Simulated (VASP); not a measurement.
# CdAg (Pm-3m) in VASP: single point with r2SCAN

Aim: the single point of CdAg with r2SCAN.

Program: VASP 6.6.1. These are calculated values, not measurements. Logs are shortened: lines on timing, memory, paths and dates and some standing lists are left out, and cuts for length are marked.

## Step 1: The structure

It takes space group Pm-3m (No. 221, cubic). The conventional cell has a = 3.345 Å, b = 3.345 Å, c = 3.345 Å, α = 90.00°, β = 90.00°, γ = 90.00°. Around Cd (site symmetry m-3m) lie 8 Ag at 2.90 Å. Ag (site symmetry m-3m) is surrounded by 8 Cd at 2.90 Å.

The cell comes from a database or a generator and needn't be the stable form of this composition.

## Step 2: Single point, r2SCAN

POSCAR reads:

```
CdAg
1.0
    3.3447607440      0.0000000000      0.0000000000
    0.0000000000      3.3447607440      0.0000000000
    0.0000000000      0.0000000000      3.3447607440
Cd Ag
1 1
Direct
    0.5000000000      0.5000000000      0.5000000000
    0.0000000000      0.0000000000      0.0000000000
```

INCAR.step1 reads:

```
SYSTEM = CdAg
PREC = Accurate
ENCUT = 520
ISMEAR = 0
SIGMA = 0.1
LREAL = .False.
LASPH = .True.
NELM = 100
NBANDS = 18
GGA = PE
ALGO = Normal
EDIFF = 1E-4
LWAVE = .True.
LCHARG = .False.
```

INCAR.step2 reads:

```
SYSTEM = CdAg
PREC = Accurate
ENCUT = 520
EDIFF = 1E-6
ISMEAR = 0
SIGMA = 0.1
LREAL = .False.
LASPH = .True.
NELM = 100
ALGO = Normal
ISIF = 2
LWAVE = .False.
LCHARG = .False.
METAGGA = R2SCAN
LMIXTAU = .True.
NBANDS = 18
ISTART = 1
```

KPOINTS reads:

```
regular mesh
0
Gamma
  16 16 16
  0 0 0
```

Potentials or basis: VASP PAW PBE potentials, release 64 (Cd, Ag).

Started as:

```
$ cat potpaw_PBE.64/Cd/POTCAR potpaw_PBE.64/Ag/POTCAR > POTCAR
$ cp INCAR.step1 INCAR
$ mpirun -np 1 vasp_std > vasp.out
$ cp INCAR.step2 INCAR
$ mpirun -np 1 vasp_std > vasp.out
```

OUTCAR:

```text
SYSTEM = CdAg
   PREC = Accurate
   ENCUT = 520
   EDIFF = 1E-6
   ISMEAR = 0
   LREAL = .False.
   LASPH = .True.
   NELM = 100
   ISIF = 2
   METAGGA = R2SCAN
   ISTART = 1

 ion  position               nearest neighbor table
   1  0.500  0.500  0.500-   2 2.90   2 2.90   2 2.90   2 2.90   2 2.90   2 2.90   2 2.90   2 2.90

   2  0.000  0.000  0.000-   1 2.90   1 2.90   1 2.90   1 2.90   1 2.90   1 2.90   1 2.90   1 2.90

  LATTYP: Found a simple cubic cell.
 ALAT       =     3.3447607440

  Lattice vectors:

 A1 = (   3.3447607440,   0.0000000000,   0.0000000000)
 A2 = (   0.0000000000,   3.3447607440,   0.0000000000)
 A3 = (   0.0000000000,   0.0000000000,   3.3447607440)

Analysis of symmetry for initial positions (statically):
=====================================================================
 Subroutine PRICEL returns:
 Original cell was already a primitive cell.

 Routine SETGRP: Setting up the symmetry group for a
 simple cubic supercell.

 Subroutine GETGRP returns: Found 48 space group operations
 (whereof 48 operations were pure point group operations)
 out of a pool of 48 trial point group operations.

The static configuration has the point symmetry O_h .

Analysis of symmetry for dynamics (positions and initial velocities):
=====================================================================
 Subroutine PRICEL returns:
 Original cell was already a primitive cell.

 Routine SETGRP: Setting up the symmetry group for a
 simple cubic supercell.

 Subroutine GETGRP returns: Found 48 space group operations
 (whereof 48 operations were pure point group operations)
 out of a pool of 48 trial point group operations.

The dynamic configuration has the point symmetry O_h .

 Subroutine INISYM returns: Found 48 space group operations
 (whereof 48 operations are pure point group operations),
 and found     1 'primitive' translations

----------------------------------------------------------------------------------------

                                     Primitive cell

  volume of cell :      37.4193

  direct lattice vectors                    reciprocal lattice vectors
     3.344760744  0.000000000  0.000000000     0.298975047  0.000000000  0.000000000
     0.000000000  3.344760744  0.000000000     0.000000000  0.298975047  0.000000000
     0.000000000  0.000000000  3.344760744     0.000000000  0.000000000  0.298975047

  length of vectors
     3.344760744  3.344760744  3.344760744     0.298975047  0.298975047  0.298975047

  position of ions in fractional coordinates (direct lattice)
     0.500000000  0.500000000  0.500000000
     0.000000000  0.000000000  0.000000000

  ion indices of the primitive-cell ions
   primitive index   ion index
                 1           1
                 2           2

----------------------------------------------------------------------------------------

 KPOINTS: regular mesh

Automatic generation of k-mesh.
 Grid dimensions read from file:
 generate k-points for:   16   16   16

 Generating k-lattice:

  Cartesian coordinates                     Fractional coordinates (reciprocal lattice)
     0.018685940  0.000000000  0.000000000     0.062500000  0.000000000  0.000000000
     0.000000000  0.018685940  0.000000000     0.000000000  0.062500000  0.000000000
     0.000000000  0.000000000  0.018685940     0.000000000  0.000000000  0.062500000

  Length of vectors
     0.018685940  0.018685940  0.018685940

  Shift w.r.t. Gamma in fractional coordinates (k-lattice)
     0.000000000  0.000000000  0.000000000

 Subroutine IBZKPT returns following result:
 ===========================================

 Found    165 irreducible k-points:

 Following reciprocal coordinates:
            Coordinates               Weight
  0.000000  0.000000  0.000000      1.000000
  0.062500  0.000000  0.000000      6.000000
  0.125000  0.000000  0.000000      6.000000
  0.187500  0.000000  0.000000      6.000000
  0.250000  0.000000  0.000000      6.000000
  0.312500  0.000000  0.000000      6.000000
[... 16 lines left out ...]
  0.437500  0.125000  0.000000     24.000000
  0.500000  0.125000  0.000000     12.000000
 [... further k-points ...]
   k-points           NKPTS =    165   k-points in BZ     NKDIM =    165   number of bands    NBANDS=     18
   number of dos      NEDOS =    301   number of ions     NIONS =      2
   total plane-waves  NPLWV =  21952
   dimension x,y,z NGX =    28 NGY =   28 NGZ =   28
   dimension x,y,z NGXF=    56 NGYF=   56 NGZF=   56
   ions per type =               1   1
   NGX,Y,Z   is equivalent  to a cutoff of  13.92, 13.92, 13.92 a.u.
   NGXF,Y,Z  is equivalent  to a cutoff of  27.83, 27.83, 27.83 a.u.
 SYSTEM =  CdAg
   PREC   = accura    normal or accurate (medium, high low for compatibility)
   ISTART =      1    job   : 0-new  1-cont  2-samecut
   ICHARG =      0    charge: 1-file 2-atom 10-const
   ISPIN  =      1    spin polarized calculation?
   LNONCOLLINEAR =      F non collinear calculations
   LSORBIT =      F    spin-orbit coupling
   LASPH  =      T    aspherical Exc in radial PAW
   ENCUT  =  520.0 eV  38.22 Ry    6.18 a.u.   6.22  6.22  6.22*2*pi/ulx,y,z
   NELM   =    100;   NELMIN=  2; NELMDL=  0     # of ELM steps
   EDIFF  = 0.1E-05   stopping-criterion for ELM
   LREAL  =      F    real-space projection
[... 7 lines left out ...]
   TEBEG  =    0.0;   TEEND  =   0.0 temperature during run
   PSTRESS=    0.0 pullay stress
   NELECT =      23.0000    total number of electrons
   NUPDOWN=      -1.0000    fix difference up-down
   EMIN   =  10.00;   EMAX   =-10.00  energy-range for DOS
   EFERMI =   0.00;   METHOD = LEGACY
   ISMEAR =     0;   SIGMA  =   0.10  broadening in eV -4-tet -1-fermi 0-gaus
   EFERMI_NEDOS =   21; number of points for ismear=-14 and -15
   IALGO  =     38    algorithm
   IMIX   =      4    mixing-type and parameters
     AMIX     =   0.40;   BMIX     =  1.00
     AMIX_MAG =   1.60;   BMIX_MAG =  1.00
  volume/ion in A,a.u.               =      18.71       126.26
  Fermi-wavevector in a.u.,A,eV,Ry     =   1.391935  2.630376 26.361069  1.937484
  Thomas-Fermi vector in A             =   2.515726
   LORBIT       =      0    0 simple, 1 ext, 2 COOP (PROOUT), +10 PAW based schemes
   METAGGA = R2SCAN    functional components
   LHFCALC =     F    Hartree Fock is set to
   AEXX    =    0.0000 exact exchange contribution
   IVDW    =     0    specifies the selected vdW correction
   LEPSILON=     F    determine dielectric tensor
   LRPA    =     F    only Hartree local field effects (RPA)
 non-spin polarized calculation
 Gauss-broadening in eV      SIGMA  =   0.10
  energy-cutoff  :      520.00
  volume of cell :       37.42
 maximum number of plane-waves:      1024
 NGX is ok and might be reduce to    28
   NGX = 13   NGY = 13   NGZ = 13

 number of electron      22.9999992 magnetization

 Free energy of the ion-electron system (eV)
  ---------------------------------------------------
  ext. energy  EPLUGINS =         0.00000000
  ---------------------------------------------------
  free energy    TOTEN  =       -41.57444274 eV

  energy without entropy =      -41.57102121  energy(sigma->0) =      -41.57273197

 E-fermi :   5.6761     XC(G=0): -12.5895

 val. band max:        5.6701729291   @ k =   0.4375   0.4375   0.3125
 cond. band min:       5.6767878390   @ k =   0.3750   0.3750   0.1250
 fundamental gap:      0.0066149099
 Fermi energy:         5.6760619110

 k-point     1 :       0.0000    0.0000    0.0000
  band No.  band energies     occupation
      1      -4.1990      2.00000
      2      -4.1990      2.00000
      3      -3.4935      2.00000
      4      -3.4935      2.00000
      5      -3.4935      2.00000
      6      -3.3144      2.00000
[... 10 lines left out ...]
     17      16.6442      0.00000
     18      23.2933      0.00000

 k-point     2 :       0.0625    0.0000    0.0000
  band No.  band energies     occupation
      1      -4.1910      2.00000
      2      -4.1782      2.00000
      3      -3.4986      2.00000
      4      -3.4986      2.00000
      5      -3.4891      2.00000
      6      -3.2520      2.00000
[... 10 lines left out ...]
     17      17.0742      0.00000
     18      22.9980      0.00000

 k-point     3 :       0.1250    0.0000    0.0000
  band No.  band energies     occupation
      1      -4.1682      2.00000
      2      -4.1203      2.00000
      3      -3.5130      2.00000
      4      -3.5130      2.00000
      5      -3.4767      2.00000
      6      -3.0645      2.00000
[... 10 lines left out ...]
     17      18.4033      0.00000
     18      22.3185      0.00000

 k-point     4 :       0.1875    0.0000    0.0000
  band No.  band energies     occupation
      1      -4.1335      2.00000
      2      -4.0365      2.00000
      3      -3.5344      2.00000
      4      -3.5344      2.00000
      5      -3.4578      2.00000
      6      -2.7528      2.00000
[... 10 lines left out ...]
     17      20.1856      0.00000
     18      21.5320      0.00000

 k-point     5 :       0.2500    0.0000    0.0000
  band No.  band energies     occupation
      1      -4.0917      2.00000
      2      -3.9402      2.00000
      3      -3.5595      2.00000
      4      -3.5595      2.00000
      5      -3.4353      2.00000
      6      -2.3245      2.00000
[... 10 lines left out ...]
     17      20.7749      0.00000
     18      21.5265      0.00000

 k-point     6 :       0.3125    0.0000    0.0000
  band No.  band energies     occupation
      1      -4.0490      2.00000
      2      -3.8456      2.00000
      3      -3.5845      2.00000
      4      -3.5845      2.00000
      5      -3.4124      2.00000
      6      -1.8004      2.00000
[... 10 lines left out ...]
     17      20.1070      0.00000
     18      20.3096      0.00000

 k-point     7 :       0.3750    0.0000    0.0000
  band No.  band energies     occupation
      1      -4.0119      2.00000
      2      -3.7663      2.00000
      3      -3.6056      2.00000
      4      -3.6056      2.00000
      5      -3.3928      2.00000
      6      -1.2302      2.00000
[... 10 lines left out ...]
     17      19.0479      0.00000
     18      19.0479      0.00000

 k-point     8 :       0.4375    0.0000    0.0000
  band No.  band energies     occupation
      1      -3.9867      2.00000
      2      -3.7135      2.00000
      3      -3.6196      2.00000
      4      -3.6196      2.00000
      5      -3.3796      2.00000
      6      -0.7350      2.00000
[... 10 lines left out ...]
     17      17.8060      0.00000
     18      17.8060      0.00000
[... 229 lines left out ...]
     17      19.6446      0.00000
     18      20.3676      0.00000

 k-point    20 :       0.2500    0.1250    0.0000
  band No.  band energies     occupation
      1      -4.0462      2.00000
      2      -3.8815      2.00000
      3      -3.6438      2.00000
      4      -3.5854      2.00000
      5      -3.4555      2.00000
      6      -2.0535      2.00000
[... 10 lines left out ...]
     17      18.9296      0.00000
     18      21.0705      0.00000

 k-point    21 :       0.3125    0.1250    0.0000
  band No.  band energies     occupation
      1      -4.0083      2.00000
      2      -3.7868      2.00000
      3      -3.6795      2.00000
      4      -3.6106      2.00000
      5      -3.4504      2.00000
      6      -1.5431      2.00000
[... 10 lines left out ...]
     17      19.1600      0.00000
     18      20.2376      0.00000

 k-point    22 :       0.3750    0.1250    0.0000
  band No.  band energies     occupation
      1      -3.9758      2.00000
      2      -3.7183      2.00000
      3      -3.6981      2.00000
      4      -3.6316      2.00000
      5      -3.4467      2.00000
      6      -0.9976      2.00000
[... 10 lines left out ...]
     17      19.2017      0.00000
     18      19.2272      0.00000

 k-point    23 :       0.4375    0.1250    0.0000
  band No.  band energies     occupation
      1      -3.9537      2.00000
      2      -3.7299      2.00000
      3      -3.6534      2.00000
      4      -3.6455      2.00000
      5      -3.4445      2.00000
      6      -0.5191      2.00000
[... 10 lines left out ...]
     17      17.9804      0.00000
     18      18.7469      0.00000

 k-point    24 :       0.5000    0.1250    0.0000
  band No.  band energies     occupation
      1      -3.9458      2.00000
      2      -3.7362      2.00000
      3      -3.6504      2.00000
      4      -3.6356      2.00000
      5      -3.4437      2.00000
      6      -0.2815      2.00000
[... 10 lines left out ...]
     17      17.5113      0.00000
     18      18.4853      0.00000

 [... further k-points ...]

------------------------ aborting loop because EDIFF is reached ----------------------------------------

  FORCE on cell =-STRESS in cart. coord.  units (eV):
  Direction    XX          YY          ZZ          XY          YZ          ZX
  --------------------------------------------------------------------------------------
  -------------------------------------------------------------------------------------
  Total        0.1032968      0.1032968      0.1032968      0.0000000     -0.0000000      0.0000000
  in kB        4.4228499      4.4228499      4.4228499      0.0000000     -0.0000000      0.0000000
  external PRESSURE =       4.4228499 kB  Pullay stress =       0.0000000 kB

 VOLUME and BASIS-vectors are now :
 -----------------------------------------------------------------------------
  energy-cutoff  :      520.00
  volume of cell :       37.42
      direct lattice vectors                 reciprocal lattice vectors
     3.344760744  0.000000000  0.000000000     0.298975047  0.000000000  0.000000000
     0.000000000  3.344760744  0.000000000     0.000000000  0.298975047  0.000000000
     0.000000000  0.000000000  3.344760744     0.000000000  0.000000000  0.298975047

 POSITION                                       TOTAL-FORCE (eV/Angst)
 -----------------------------------------------------------------------------------
      1.67238      1.67238      1.67238         0.000000      0.000000      0.000000
      0.00000      0.00000      0.00000         0.000000      0.000000      0.000000
 -----------------------------------------------------------------------------------
    total drift:                                0.000000      0.000000      0.000000

  FREE ENERGIE OF THE ION-ELECTRON SYSTEM (eV)
  ---------------------------------------------------
  free  energy   TOTEN  =       -41.5744427406 eV

  energy  without entropy=      -41.5710212060  energy(sigma->0) =      -41.57273197
```

Run time: 3.9 min. Hardware: 1 thread of Intel Xeon Platinum 8488C (Sapphire Rapids), shared host; peak memory 0.25 GiB.

What came out:

- Free energy: -41.5744 eV
- Pressure: 0.4 GPa
- Band gap on the k mesh: none (metal or under the smearing width)

Caveat: the PAW data sets were made with another functional, which shifts forces and pressure a little.
